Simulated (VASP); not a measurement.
# SrCl2 (Fm-3m) in VASP: vibrations by perturbation theory with PBE

Aim: the vibrations by perturbation theory of SrCl2 with PBE.

Everything below comes from runs of VASP 6.6.1. Logs are shortened: lines on timing, memory, paths and dates and some standing lists are left out, and cuts for length are marked.

### 1 The cell of the first run

It takes space group Fm-3m (No. 225, cubic). The conventional cell has a = 7.041 Å, b = 7.041 Å, c = 7.041 Å, α = 90.00°, β = 90.00°, γ = 90.00°. Sr (site symmetry m-3m) has 8 Cl at 3.05 Å within 4.0 Å. Cl (site symmetry -43m) has 4 Sr at 3.05 Å and 6 Cl at 3.52 Å within 4.0 Å.

### 2 Vibrations by perturbation theory, PBE

File INCAR:

```
PREC = Accurate ; ENCUT = 520
EDIFF = 1E-8 ; ISMEAR = 0
SIGMA = 0.01 ; LREAL = F
LASPH = T ; NELM = 80
ALGO = Normal ; ISIF = 2
LWAVE = F ; LCHARG = F
GGA = PE ; IBRION = 8
NSW = 1 ; LEPSILON = T
```

File KPOINTS:

```
regular mesh
0
Gamma
  6 6 6
```

File POSCAR:

```
SrCl2
1.0
    0.0000000000      3.5205051876      3.5205051876
    3.5205051876      0.0000000000      3.5205051876
    3.5205051876      3.5205051876      0.0000000000
Sr Cl
1 2
Direct
    0.0000000000      0.0000000000      0.0000000000
    0.2500000000      0.2500000000      0.2500000000
    0.7500000000      0.7500000000      0.7500000000
```

Potentials or basis: VASP PAW PBE potentials, release 64 (Sr_sv, Cl).

On the command line:

```console
> cat potpaw_PBE.64/Sr_sv/POTCAR potpaw_PBE.64/Cl/POTCAR > POTCAR
> mpirun -np 1 vasp_std > vasp.out
```

OUTCAR:

```text
PREC = Accurate
   ENCUT = 520
   EDIFF = 1E-8
   ISMEAR = 0
   LREAL = F
   LASPH = T
   NELM = 80
   ISIF = 2
   GGA = PE
   IBRION = 8
   NSW = 1
   LEPSILON = T

 ion  position               nearest neighbor table
   1  0.000  0.000  0.000-   3 3.05   3 3.05   3 3.05   2 3.05   3 3.05   2 3.05   2 3.05   2 3.05

   2  0.250  0.250  0.250-   1 3.05   1 3.05   1 3.05   1 3.05
   3  0.750  0.750  0.750-   1 3.05   1 3.05   1 3.05   1 3.05

  LATTYP: Found a face centered cubic cell.
 ALAT       =     7.0410103752

  Lattice vectors:

 A1 = (   0.0000000000,   3.5205051876,   3.5205051876)
 A2 = (   3.5205051876,   0.0000000000,   3.5205051876)
 A3 = (   3.5205051876,   3.5205051876,   0.0000000000)

Analysis of symmetry for initial positions (statically):
=====================================================================
 Subroutine PRICEL returns:
 Original cell was already a primitive cell.

 Routine SETGRP: Setting up the symmetry group for a
 face centered cubic supercell.

 Subroutine GETGRP returns: Found 48 space group operations
 (whereof 48 operations were pure point group operations)
 out of a pool of 48 trial point group operations.

The static configuration has the point symmetry O_h .

Analysis of symmetry for dynamics (positions and initial velocities):
=====================================================================
 Subroutine PRICEL returns:
 Original cell was already a primitive cell.

 Routine SETGRP: Setting up the symmetry group for a
 face centered cubic supercell.

 Subroutine GETGRP returns: Found 48 space group operations
 (whereof 48 operations were pure point group operations)
 out of a pool of 48 trial point group operations.

The dynamic configuration has the point symmetry O_h .

 Subroutine INISYM returns: Found 48 space group operations
 (whereof 48 operations are pure point group operations),
 and found     1 'primitive' translations

----------------------------------------------------------------------------------------

                                     Primitive cell

  volume of cell :      87.2660

  direct lattice vectors                    reciprocal lattice vectors
     0.000000000  3.520505188  3.520505188    -0.142025071  0.142025071  0.142025071
     3.520505188  0.000000000  3.520505188     0.142025071 -0.142025071  0.142025071
     3.520505188  3.520505188  0.000000000     0.142025071  0.142025071 -0.142025071

  length of vectors
     4.978746183  4.978746183  4.978746183     0.245994639  0.245994639  0.245994639

  position of ions in fractional coordinates (direct lattice)
     0.000000000  0.000000000  0.000000000
     0.250000000  0.250000000  0.250000000
     0.750000000  0.750000000  0.750000000

  ion indices of the primitive-cell ions
   primitive index   ion index
                 1           1
                 2           2
                 3           3

----------------------------------------------------------------------------------------

 KPOINTS: regular mesh
[... 461 lines left out ...]

------------------------ aborting loop because EDIFF is reached ----------------------------------------

--------------------------------------- Ionic step        3  -------------------------------------------

------------------------ aborting loop because EDIFF is reached ----------------------------------------

 PIEZOELECTRIC TENSOR FIELD DIRECTION 3  (e Angst)
 -----------------------------------------------------------------------------
     0.00017  0.00000  0.00000           ( -0.00000  0.00000  0.00000)
     0.00000  0.00017 -0.00000           (  0.00000 -0.00000 -0.00000)
    -0.00000  0.00000 -0.00049           (  0.00000 -0.00000 -0.00000)

 PIEZOELECTRIC TENSOR FIELD DIRECTION 3  (C/m^2)
 -----------------------------------------------------------------------------
     0.00003  0.00000  0.00000
     0.00000  0.00003 -0.00000
    -0.00000  0.00000 -0.00009

--------------------------------------- Ionic step        4  -------------------------------------------

------------------------ aborting loop because EDIFF is reached ----------------------------------------

[... ionic steps 5 to 6 ...]

--------------------------------------- Ionic step        7  -------------------------------------------

 Free energy of the ion-electron system (eV)
  ---------------------------------------------------
  ---------------------------------------------------
  free energy    TOTEN  =        -0.20261893 eV

  energy without entropy =       -0.20261893

------------------------ aborting loop because EDIFF is reached ----------------------------------------

 INTERNAL STRAIN TENSOR  FOR ION    2  DIRECTION 1   (eV/Angst):
 -----------------------------------------------------------------------------
    -0.00086  0.00000  0.00000
     0.00000 -0.00029 -2.04750
     0.00000 -2.04750 -0.00029

 MACROSCOPIC STATIC DIELECTRIC TENSOR (including local field effects in DFT)
 ------------------------------------------------------
           2.884452    -0.000000    -0.000000
           0.000000     2.884452     0.000000
          -0.000000     0.000000     2.884452
 ------------------------------------------------------

 PIEZOELECTRIC TENSOR (including local field effects)  for field in x, y, z        (e  Angst)
          XX          YY          ZZ          XY          YZ          ZX
  --------------------------------------------------------------------------------
  x     0.00000     0.00000     0.00000     0.00000     0.00000     0.00000
  y     0.00000     0.00000     0.00000     0.00000     0.00000     0.00000
  z     0.00000     0.00000     0.00000     0.00000     0.00000     0.00000

 PIEZOELECTRIC TENSOR (including local field effects)  for field in x, y, z        (C/m^2)
          XX          YY          ZZ          XY          YZ          ZX
  --------------------------------------------------------------------------------
  x     0.00000     0.00000     0.00000     0.00000     0.00000     0.00000
  y     0.00000     0.00000     0.00000     0.00000     0.00000     0.00000
  z     0.00000     0.00000     0.00000     0.00000     0.00000     0.00000

 BORN EFFECTIVE CHARGES (including local field effects) (in |e|, cummulative output)
 ---------------------------------------------------------------------------------
 ion    1
    1     2.49857     0.00000     0.00000
    2     0.00000     2.49857     0.00000
    3     0.00000     0.00000     2.49857
 ion    2
    1    -1.24929     0.00000     0.00000
    2     0.00000    -1.24929     0.00000
    3     0.00000     0.00000    -1.24929
 ion    3
    1    -1.24929     0.00000     0.00000
    2     0.00000    -1.24929     0.00000
    3     0.00000     0.00000    -1.24929

 INTERNAL STRAIN TENSOR FOR ION    3 for displacements in x,y,z  (eV/Angst):
          X           Y           Z          XY          YZ          ZX
  --------------------------------------------------------------------------------
  x    -0.00000     0.00000     0.00000     0.00000     2.04750     0.00000
  y    -0.00000    -0.00000    -0.00000     0.00000     0.00000     2.04750
  z    -0.00000    -0.00000    -0.00000     2.04750     0.00000     0.00000

 SECOND DERIVATIVES (NOT SYMMETRIZED)
 ------------------------------------
               1X          1Y          1Z          2X          2Y          2Z          3X          3Y          3Z
  1X    -2.342979    0.000000    0.000000    1.171490    0.000000    0.000000    1.171490    0.000000    0.000000
  1Y     0.000000   -2.342979    0.000000    0.000000    1.171490    0.000000    0.000000    1.171490    0.000000
  1Z     0.000000    0.000000   -2.342979    0.000000    0.000000    1.171490    0.000000    0.000000    1.171490
  2X     1.169128    0.000000    0.000000   -2.506173    0.000000    0.000000    1.337045    0.000000    0.000000
  2Y     0.000000    1.169128    0.000000    0.000000   -2.506173    0.000000    0.000000    1.337045    0.000000
  2Z     0.000000    0.000000    1.169128    0.000000    0.000000   -2.506173    0.000000    0.000000    1.337045
  3X     1.169128    0.000000    0.000000    1.337045    0.000000    0.000000   -2.506173    0.000000    0.000000
  3Y     0.000000    1.169128    0.000000    0.000000    1.337045    0.000000    0.000000   -2.506173    0.000000
  3Z     0.000000    0.000000    1.169128    0.000000    0.000000    1.337045    0.000000    0.000000   -2.506173

 Eigenvectors and eigenvalues of the dynamical matrix
 ----------------------------------------------------

   1 f  =    5.147208 THz    32.340864 2PiTHz  171.692390 cm-1    21.287134 meV
             X         Y         Z           dx          dy          dz
      0.000000  0.000000  0.000000    -0.000000   -0.000000    0.000000
      1.760253  1.760253  1.760253     0.369251    0.603037   -0.000000
      5.280758  5.280758  5.280758    -0.369251   -0.603037   -0.000000
[... 43 lines left out ...]
   9 f/i=    0.001916 THz     0.012041 2PiTHz    0.063925 cm-1     0.007926 meV
             X         Y         Z           dx          dy          dz
      0.000000  0.000000  0.000000    -0.000000   -0.000000   -0.743114
      1.760253  1.760253  1.760253    -0.000000   -0.000000   -0.473171
      5.280758  5.280758  5.280758    -0.000000   -0.000000   -0.473171

--------------------------------------------------------------------------------------------------------

 MACROSCOPIC STATIC DIELECTRIC TENSOR IONIC CONTRIBUTION
 ------------------------------------------------------
           5.528755    -0.000000    -0.000000
          -0.000000     5.528755    -0.000000
          -0.000000    -0.000000     5.528755
 ------------------------------------------------------

 ELASTIC MODULI CONTR FROM IONIC RELAXATION (kBar)
 Direction    XX          YY          ZZ          XY          YZ          ZX
 --------------------------------------------------------------------------------
 XX          -0.0000      0.0000      0.0000      0.0000      0.0000      0.0000
 YY           0.0000     -0.0000     -0.0000      0.0000     -0.0000      0.0000
 ZZ           0.0000     -0.0000     -0.0000      0.0000     -0.0000      0.0000
 XY           0.0000      0.0000      0.0000    -40.0542     -0.0000     -0.0000
 YZ           0.0000     -0.0000     -0.0000     -0.0000    -40.0542      0.0000
 ZX           0.0000      0.0000      0.0000     -0.0000      0.0000    -40.0542
 --------------------------------------------------------------------------------

 PIEZOELECTRIC TENSOR IONIC CONTR  for field in x, y, z        (C/m^2)
          XX          YY          ZZ          XY          YZ          ZX
  --------------------------------------------------------------------------------
  x     0.00000     0.00000     0.00000    -0.00000    -0.00000    -0.00000
  y     0.00000    -0.00000    -0.00000    -0.00000    -0.00000     0.00000
  z    -0.00000     0.00000     0.00000    -0.00000     0.00000    -0.00000
```

Run time: 21 min. Hardware: 1 thread of AMD EPYC 7R43 (Zen 3), shared host; peak memory 0.4 GiB.

What came out:

```
Electronic dielectric tensor (diagonal)                 : 2.88
Born charges (mean of the diagonal)                     : Sr +2.50; Cl -1.25 e
Highest phonon frequency at Γ, LO-TO splitting left out : 172 cm⁻¹
```

Phonon frequencies in cm⁻¹ (negative: imaginary):
```tsv
q point	frequencies
(0.000, 0.000, 0.000)	0 0 0 127 127 127 172 172 172
```

Electronic dielectric tensor:
```
2.88 0.00 0.00
0.00 2.88 0.00
0.00 0.00 2.88
```

Born effective charge tensors (e):
atom 1, Sr
```
2.50 0.00 0.00
0.00 2.50 0.00
0.00 0.00 2.50
```
atom 2, Cl
```
-1.25  0.00  0.00
 0.00 -1.25  0.00
 0.00  0.00 -1.25
```
atom 3, Cl
```
-1.25  0.00  0.00
 0.00 -1.25  0.00
 0.00  0.00 -1.25
```
